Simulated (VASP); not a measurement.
# ZrNbTl2 (Amm2) in VASP: a series of runs

The runs below take ZrNbTl2 through single point, with PBE.

Program: VASP 6.6.1. These are calculated values, not measurements. Logs are shortened: lines on timing, memory, paths and dates and some standing lists are left out, and cuts for length are marked.

## Step 1: The cell of the first run

It takes space group Amm2 (No. 38, orthorhombic). Conventional cell: a = 3.530 Å, b = 3.788 Å, c = 10.153 Å, α = 90.00°, β = 90.00°, γ = 90.00°. Zr (site symmetry mm2) has 7 Tl at 2.78 to 2.98 Å and 6 Nb at 3.38 to 3.40 Å and 4 Zr at 3.53 to 3.79 Å within 3.8 Å. Within 3.6 Å of Nb (site symmetry mm2) lie 7 Tl at 2.68 to 3.19 Å and 6 Zr at 3.38 to 3.40 Å and 2 Nb at 3.53 Å. Tl (site symmetry mm2) has 2 Tl at 2.07 Å and 2 Nb at 2.68 Å and 4 Zr at 2.78 Å within 2.8 Å. Tl (site symmetry mm2) has 2 Tl at 2.07 Å and 4 Nb at 2.71 Å and 3 Zr at 2.83 to 2.98 Å within 3.0 Å.

## Step 2: Single point, PBE (B replaced by Tl, lengths x 1.144, strained)

File INCAR:

```
  PREC = Accurate
  ENCUT = 520
  EDIFF = 1E-7
  ISMEAR = 0
  SIGMA = 0.1
  LREAL = False
  LASPH = True
  NELM = 100
  ALGO = Normal
  ISIF = 2
  LWAVE = False
  LCHARG = True
  GGA = PE
  LELF = True
  LVHAR = True
  NBANDS = 34
```

File KPOINTS:

```
regular mesh
0
Gamma
  6 6 6
```

File POSCAR:

```
ZrNbTl2
1.0
    3.5299190996      0.0000000000      0.0000000000
    0.0000000000      1.8942387765      5.0765315310
    0.0000000000     -1.8942387765      5.0765315310
Zr Nb Tl
1 1 2
Direct
    0.0000000000      0.1483710000      0.1483710000
    0.5000000000      0.8617740000      0.8617740000
    0.5000000000      0.5479740000      0.5479740000
    0.0000000000      0.4418800000      0.4418800000
```

Potentials or basis: VASP PAW PBE potentials, release 64 (Zr_sv, Nb_sv, Tl_d).

Run with:

```sh
cat potpaw_PBE.64/Zr_sv/POTCAR potpaw_PBE.64/Nb_sv/POTCAR potpaw_PBE.64/Tl_d/POTCAR > POTCAR
mpirun -np 1 vasp_std > vasp.out
```

OUTCAR:

```text
PREC = Accurate
   ENCUT = 520
   EDIFF = 1E-7
   ISMEAR = 0
   LREAL = False
   LASPH = True
   NELM = 100
   ISIF = 2
   GGA = PE

 ion  position               nearest neighbor table
   1  0.000  0.148  0.148-   3 2.78   3 2.78   3 2.78   3 2.78   4 2.83   4 2.83   4 2.98   2 3.38
                             2 3.38   2 3.38   2 3.38   2 3.40   2 3.40
   2  0.500  0.862  0.862-   3 2.68   3 2.68   4 2.71   4 2.71   4 2.71   4 2.71   3 3.19   1 3.38
                             1 3.38   1 3.38   1 3.38   1 3.40   1 3.40
   3  0.500  0.548  0.548-   4 2.07   4 2.07   2 2.68   2 2.68   1 2.78   1 2.78   1 2.78   1 2.78
                             2 3.19
   4  0.000  0.442  0.442-   3 2.07   3 2.07   2 2.71   2 2.71   2 2.71   2 2.71   1 2.83   1 2.83
                             1 2.98

 -----------------------------------------------------------------------------
|                                                                             |
|           W    W    AA    RRRRR   N    N  II  N    N   GGGG   !!!           |
|           W    W   A  A   R    R  NN   N  II  NN   N  G    G  !!!           |
|           W    W  A    A  R    R  N N  N  II  N N  N  G       !!!           |
|           W WW W  AAAAAA  RRRRR   N  N N  II  N  N N  G  GGG   !            |
|           WW  WW  A    A  R   R   N   NN  II  N   NN  G    G                |
|           W    W  A    A  R    R  N    N  II  N    N   GGGG   !!!           |
|                                                                             |
|     The distance between some ions is very small. Please check the          |
|     nearest-neighbor list in the OUTCAR file.                               |
|     I HOPE YOU KNOW WHAT YOU ARE DOING!                                     |
|                                                                             |
 -----------------------------------------------------------------------------

  LATTYP: Found a base centered orthorhombic cell.
 ALAT       =     3.7884775530
 B/A-ratio  =     2.6799850124
 C/A-ratio  =     0.9317513566

  Lattice vectors:

 A1 = (   0.0000000000,   1.8942387765,  -5.0765315310)
 A2 = (   0.0000000000,   1.8942387765,   5.0765315310)
 A3 = (   3.5299190996,   0.0000000000,   0.0000000000)

Analysis of symmetry for initial positions (statically):
=====================================================================
 Subroutine PRICEL returns:
 Original cell was already a primitive cell.

 Routine SETGRP: Setting up the symmetry group for a
 base centered orthorhombic supercell.

 Subroutine GETGRP returns: Found  4 space group operations
 (whereof  4 operations were pure point group operations)
 out of a pool of  8 trial point group operations.

The static configuration has the point symmetry C_2v.

Analysis of symmetry for dynamics (positions and initial velocities):
=====================================================================
 Subroutine PRICEL returns:
 Original cell was already a primitive cell.

 Routine SETGRP: Setting up the symmetry group for a
 base centered orthorhombic supercell.

 Subroutine GETGRP returns: Found  4 space group operations
 (whereof  4 operations were pure point group operations)
 out of a pool of  8 trial point group operations.

The dynamic configuration has the point symmetry C_2v.

 Subroutine INISYM returns: Found  4 space group operations
 (whereof  4 operations are pure point group operations),
 and found     1 'primitive' translations

----------------------------------------------------------------------------------------

                                     Primitive cell

  volume of cell :      67.8886

  direct lattice vectors                    reciprocal lattice vectors
     3.529919100  0.000000000  0.000000000     0.283292611  0.000000000  0.000000000
     0.000000000  1.894238776  5.076531531     0.000000000  0.263958275  0.098492444
     0.000000000 -1.894238776  5.076531531     0.000000000 -0.263958275  0.098492444

  length of vectors
     3.529919100  5.418423473  5.418423473     0.283292611  0.281735217  0.281735217

  position of ions in fractional coordinates (direct lattice)
     0.000000000  0.148371000  0.148371000
     0.500000000  0.861774000  0.861774000
     0.500000000  0.547974000  0.547974000
     0.000000000  0.441880000  0.441880000

  ion indices of the primitive-cell ions
   primitive index   ion index
                 1           1
                 2           2
                 3           3
                 4           4

----------------------------------------------------------------------------------------

 KPOINTS: regular mesh

Automatic generation of k-mesh.
 Grid dimensions read from file:
 generate k-points for:    6    6    6

 Generating k-lattice:

  Cartesian coordinates                     Fractional coordinates (reciprocal lattice)
     0.047215435  0.000000000  0.000000000     0.166666667  0.000000000  0.000000000
     0.000000000  0.043993046  0.016415407     0.000000000  0.166666667  0.000000000
     0.000000000 -0.043993046  0.016415407     0.000000000  0.000000000  0.166666667

  Length of vectors
     0.047215435  0.046955870  0.046955870

  Shift w.r.t. Gamma in fractional coordinates (k-lattice)
     0.000000000  0.000000000  0.000000000

 Subroutine IBZKPT returns following result:
 ===========================================

 Found     52 irreducible k-points:

 Following reciprocal coordinates:
            Coordinates               Weight
  0.000000  0.000000  0.000000      1.000000
  0.166667  0.000000  0.000000      2.000000
  0.333333  0.000000  0.000000      2.000000
  0.500000  0.000000  0.000000      1.000000
  0.000000  0.166667 -0.000000      4.000000
  0.166667  0.166667 -0.000000      8.000000
[... 16 lines left out ...]
  0.333333  0.333333  0.166667      8.000000
  0.500000  0.333333  0.166667      4.000000
 [... further k-points ...]
   k-points           NKPTS =     52   k-points in BZ     NKDIM =     52   number of bands    NBANDS=     34
   number of dos      NEDOS =    301   number of ions     NIONS =      4
   total plane-waves  NPLWV =  44800
   dimension x,y,z NGX =    28 NGY =   40 NGZ =   40
   dimension x,y,z NGXF=    56 NGYF=   80 NGZF=   80
   ions per type =               1   1   2
   NGX,Y,Z   is equivalent  to a cutoff of  13.19, 12.27, 12.27 a.u.
   NGXF,Y,Z  is equivalent  to a cutoff of  26.37, 24.55, 24.55 a.u.
 SYSTEM =  unknown system
   PREC   = accura    normal or accurate (medium, high low for compatibility)
   ISTART =      0    job   : 0-new  1-cont  2-samecut
   ICHARG =      2    charge: 1-file 2-atom 10-const
   ISPIN  =      1    spin polarized calculation?
   LNONCOLLINEAR =      F non collinear calculations
   LSORBIT =      F    spin-orbit coupling
   LASPH  =      T    aspherical Exc in radial PAW
   ENCUT  =  520.0 eV  38.22 Ry    6.18 a.u.   6.56 10.07 10.07*2*pi/ulx,y,z
   NELM   =    100;   NELMIN=  2; NELMDL= -5     # of ELM steps
   EDIFF  = 0.1E-06   stopping-criterion for ELM
   LREAL  =      F    real-space projection
   EDIFFG = 0.1E-05   stopping-criterion for IOM
   NSW    =      0    number of steps for IOM
   IBRION =     -1    ionic relax: 0-MD 1-quasi-New 2-CG
   NFREE  =      0    steps in history (QN), initial steepest desc. (CG)
   ISIF   =      2    stress and relaxation
   ISYM   =      2    0-nonsym 1-usesym 2-fastsym
   POTIM  = 0.5000    time-step for ionic-motion
   TEBEG  =    0.0;   TEEND  =   0.0 temperature during run
   PSTRESS=    0.0 pullay stress
   NELECT =      51.0000    total number of electrons
   NUPDOWN=      -1.0000    fix difference up-down
   EMIN   =  10.00;   EMAX   =-10.00  energy-range for DOS
   EFERMI =   0.00;   METHOD = LEGACY
   ISMEAR =     0;   SIGMA  =   0.10  broadening in eV -4-tet -1-fermi 0-gaus
   EFERMI_NEDOS =   21; number of points for ismear=-14 and -15
   IALGO  =     38    algorithm
   IMIX   =      4    mixing-type and parameters
     AMIX     =   0.40;   BMIX     =  1.00
     AMIX_MAG =   1.60;   BMIX_MAG =  1.00
  volume/ion in A,a.u.               =      16.97       114.53
  Fermi-wavevector in a.u.,A,eV,Ry     =   1.488216  2.812321 30.134014  2.214788
  Thomas-Fermi vector in A             =   2.601279
   LORBIT       =      0    0 simple, 1 ext, 2 COOP (PROOUT), +10 PAW based schemes
   GGA     = PE    functional components
   LHFCALC =     F    Hartree Fock is set to
   AEXX    =    0.0000 exact exchange contribution
   IVDW    =     0    specifies the selected vdW correction
   LEPSILON=     F    determine dielectric tensor
   LRPA    =     F    only Hartree local field effects (RPA)
 non-spin polarized calculation
 Gauss-broadening in eV      SIGMA  =   0.10
  energy-cutoff  :      520.00
  volume of cell :       67.89
 maximum number of plane-waves:      1846
 NGX is ok and might be reduce to    28
   NGX = 13   NGY = 21   NGZ = 21

 number of electron      51.0000004 magnetization

 Free energy of the ion-electron system (eV)
  ---------------------------------------------------
  ext. energy  EPLUGINS =         0.00000000
  ---------------------------------------------------
  free energy    TOTEN  =        -8.48680870 eV

  energy without entropy =       -8.47713665  energy(sigma->0) =       -8.48197268

 E-fermi :  13.3452     XC(G=0): -12.7929

 val. band max:       13.3394791450   @ k =   0.0000   0.3333   0.1667
 cond. band min:      13.3627228080   @ k =   0.0000   0.5000   0.0000
 fundamental gap:      0.0232436630
 Fermi energy:        13.3451958180

 k-point     1 :       0.0000    0.0000    0.0000
  band No.  band energies     occupation
      1     -41.5360      2.00000
      2     -35.3664      2.00000
      3     -17.8342      2.00000
      4     -17.6932      2.00000
      5     -17.5715      2.00000
      6     -13.5745      2.00000
[... 26 lines left out ...]
     33      20.3226      0.00000
     34      20.8067      0.00000

 k-point     2 :       0.1667    0.0000    0.0000
  band No.  band energies     occupation
      1     -41.5337      2.00000
      2     -35.3623      2.00000
      3     -17.8358      2.00000
      4     -17.6867      2.00000
      5     -17.6103      2.00000
      6     -13.5750      2.00000
[... 26 lines left out ...]
     33      20.3683      0.00000
     34      20.5098      0.00000

 k-point     3 :       0.3333    0.0000    0.0000
  band No.  band energies     occupation
      1     -41.5290      2.00000
      2     -35.3542      2.00000
      3     -17.8391      2.00000
      4     -17.6911      2.00000
      5     -17.6695      2.00000
      6     -13.5761      2.00000
[... 26 lines left out ...]
     33      19.0255      0.00000
     34      20.5836      0.00000

 k-point     4 :       0.5000    0.0000    0.0000
  band No.  band energies     occupation
      1     -41.5267      2.00000
      2     -35.3501      2.00000
      3     -17.8408      2.00000
      4     -17.7272      2.00000
      5     -17.6648      2.00000
      6     -13.6051      2.00000
[... 26 lines left out ...]
     33      18.9970      0.00000
     34      19.3956      0.00000

 k-point     5 :       0.0000    0.1667   -0.0000
  band No.  band energies     occupation
      1     -41.5348      2.00000
      2     -35.3644      2.00000
      3     -17.8603      2.00000
      4     -17.6888      2.00000
      5     -17.5738      2.00000
      6     -13.6205      2.00000
[... 621 lines left out ...]
 k-point    22 :       0.1667    0.3333    0.1667
  band No.  band energies     occupation
      1     -41.5325      2.00000
      2     -35.3604      2.00000
      3     -17.8591      2.00000
      4     -17.6840      2.00000
      5     -17.6111      2.00000
      6     -13.6154      2.00000
[... 26 lines left out ...]
     33      18.8174      0.00000
     34      20.9337      0.00000

 k-point    23 :       0.3333    0.3333    0.1667
  band No.  band energies     occupation
      1     -41.5282      2.00000
      2     -35.3525      2.00000
      3     -17.8567      2.00000
      4     -17.6882      2.00000
      5     -17.6727      2.00000
      6     -13.6073      2.00000
[... 26 lines left out ...]
     33      19.0348      0.00000
     34      19.8593      0.00000

 k-point    24 :       0.5000    0.3333    0.1667
  band No.  band energies     occupation
      1     -41.5260      2.00000
      2     -35.3485      2.00000
      3     -17.8554      2.00000
      4     -17.7239      2.00000
      5     -17.6694      2.00000
      6     -13.6034      2.00000
[... 26 lines left out ...]
     33      19.3310      0.00000
     34      19.5659      0.00000

 [... further k-points ...]

------------------------ aborting loop because EDIFF is reached ----------------------------------------

  FORCE on cell =-STRESS in cart. coord.  units (eV):
  Direction    XX          YY          ZZ          XY          YZ          ZX
  --------------------------------------------------------------------------------------
  -------------------------------------------------------------------------------------
  Total       85.1810080     23.0837533     37.7907837      0.0000000      0.0000000      0.0000000
  in kB     2010.2811440    544.7791124    891.8666461      0.0000000      0.0000000      0.0000000
  external PRESSURE =    1148.9756342 kB  Pullay stress =       0.0000000 kB

 VOLUME and BASIS-vectors are now :
 -----------------------------------------------------------------------------
  energy-cutoff  :      520.00
  volume of cell :       67.89
      direct lattice vectors                 reciprocal lattice vectors
     3.529919100  0.000000000  0.000000000     0.283292611  0.000000000  0.000000000
     0.000000000  1.894238776  5.076531531     0.000000000  0.263958275  0.098492444
     0.000000000 -1.894238776  5.076531531     0.000000000 -0.263958275  0.098492444

 POSITION                                       TOTAL-FORCE (eV/Angst)
 -----------------------------------------------------------------------------------
      0.00000      0.00000      1.50642         0.000000      0.000000      3.972541
      1.76496      0.00000      8.74965         0.000000      0.000000     -5.509581
      1.76496      0.00000      5.56361         0.000000      0.000000     25.438379
      0.00000      0.00000      4.48644         0.000000      0.000000    -23.901338
 -----------------------------------------------------------------------------------
    total drift:                                0.000000      0.000000     -0.000244

  FREE ENERGIE OF THE ION-ELECTRON SYSTEM (eV)
  ---------------------------------------------------
  free  energy   TOTEN  =        -8.4868086993 eV

  energy  without entropy=       -8.4771366546  energy(sigma->0) =       -8.48197268
```

Run time: 73 s. Hardware: 1 thread of Intel Xeon 6975P-C (Granite Rapids), shared host; peak memory 0.27 GiB.

What came out:

- Free energy: -8.4868 eV
- Pressure: 114.9 GPa
- Largest force: 25.438 eV/Å
- Band gap on the k mesh: zero (an odd number of electrons rules out a gap without spin polarisation)

Forces in eV/Å, atoms in the order of the input:
```
Zr    0.000   0.000   3.973
Nb    0.000   0.000  -5.510
Tl    0.000   0.000  25.438
Tl    0.000   0.000 -23.901
```

Caveat: the cell differs from its parent crystal (B replaced by Tl, lengths x 1.144, strained); the stress differs along the axes, from 54 to 201 GPa; spin-orbit coupling is left out, which moves the levels of the heavy elements; forces of over 1 eV/Å act on the atoms, so gaps and moduli don't describe the material at rest.

## Step 3: Single point, PBE (B replaced by Tl, lengths x 1.144, strained)

File INCAR:

```
SYSTEM = ZrNbTl2
PREC = Accurate ; ENCUT = 520
EDIFF = 1E-6 ; ISMEAR = 0
SIGMA = 0.1 ; LREAL = .False.
LASPH = .True. ; NELM = 100
ALGO = Normal ; ISIF = 2
LWAVE = .False. ; LCHARG = .False.
GGA = PE ; NBANDS = 34
```

File KPOINTS:

```
Automatic mesh
0
Gamma
  12 12 12
  0 0 0
```

POSCAR is that of step 2.

Potentials or basis: VASP PAW PBE potentials, release 64 (Zr_sv, Nb_sv, Tl_d).

Run with:

```sh
cat potpaw_PBE.64/Zr_sv/POTCAR potpaw_PBE.64/Nb_sv/POTCAR potpaw_PBE.64/Tl_d/POTCAR > POTCAR
mpirun -np 1 vasp_std > vasp.out
```

Wall time 4.8 min (1 thread of Intel Xeon 6975P-C (Granite Rapids), shared host); peak memory 0.72 GiB.

Results (log left out):

| Quantity | Value |
| --- | --- |
| Free energy | -8.4866 eV |
| Pressure | 114.9 GPa |
| Largest force | 25.422 eV/Å |
| Band gap on the k mesh | zero (an odd number of electrons rules out a gap without spin polarisation) |

Forces in eV/Å, atoms in the order of the input:
```
Zr    0.000   0.000   4.021
Nb    0.000   0.000  -5.560
Tl    0.000   0.000  25.422
Tl    0.000   0.000 -23.882
```

Stress tensor (GPa, compression positive):
```
201.01   0.00   0.00
  0.00  54.29   0.00
  0.00   0.00  89.39
```

Levels at points of the mesh, in eV from the Fermi level:
```tsv
k point	band 22	band 23	band 24	band 25	band 26	band 27	band 28	band 29	band 30	band 31
(0.00, 0.00, 0.00)	-1.97	-1.49	-1.08	-0.58	-0.06	1.17	1.34	2.29	2.72	3.23
(0.50, 0.00, 0.00)	-2.02	-1.98	-1.79	-1.39	-0.80	2.35	2.49	2.61	3.20	3.61
(0.00, 0.50, 0.00)	-2.91	-1.98	-1.41	0.04	0.26	0.92	1.24	1.84	2.72	2.81
(0.50, 0.50, 0.00)	-3.25	-2.54	-2.49	-0.99	-0.90	1.59	2.77	2.97	3.59	4.74
(0.00, 0.50, 0.50)	-1.92	-1.87	-1.13	-0.11	1.18	1.24	1.71	2.04	2.63	2.70
(0.50, 0.50, 0.50)	-3.04	-1.47	-0.68	-0.41	-0.03	0.63	1.64	1.71	1.95	2.80
```

Caveat: the cell differs from its parent crystal (B replaced by Tl, lengths x 1.144, strained); the stress differs along the axes, from 54 to 201 GPa; spin-orbit coupling is left out, which moves the levels of the heavy elements; forces of over 1 eV/Å act on the atoms, so gaps and moduli don't describe the material at rest.

The gap in the log of VASP goes by the Fermi energy; the results here count the filled bands.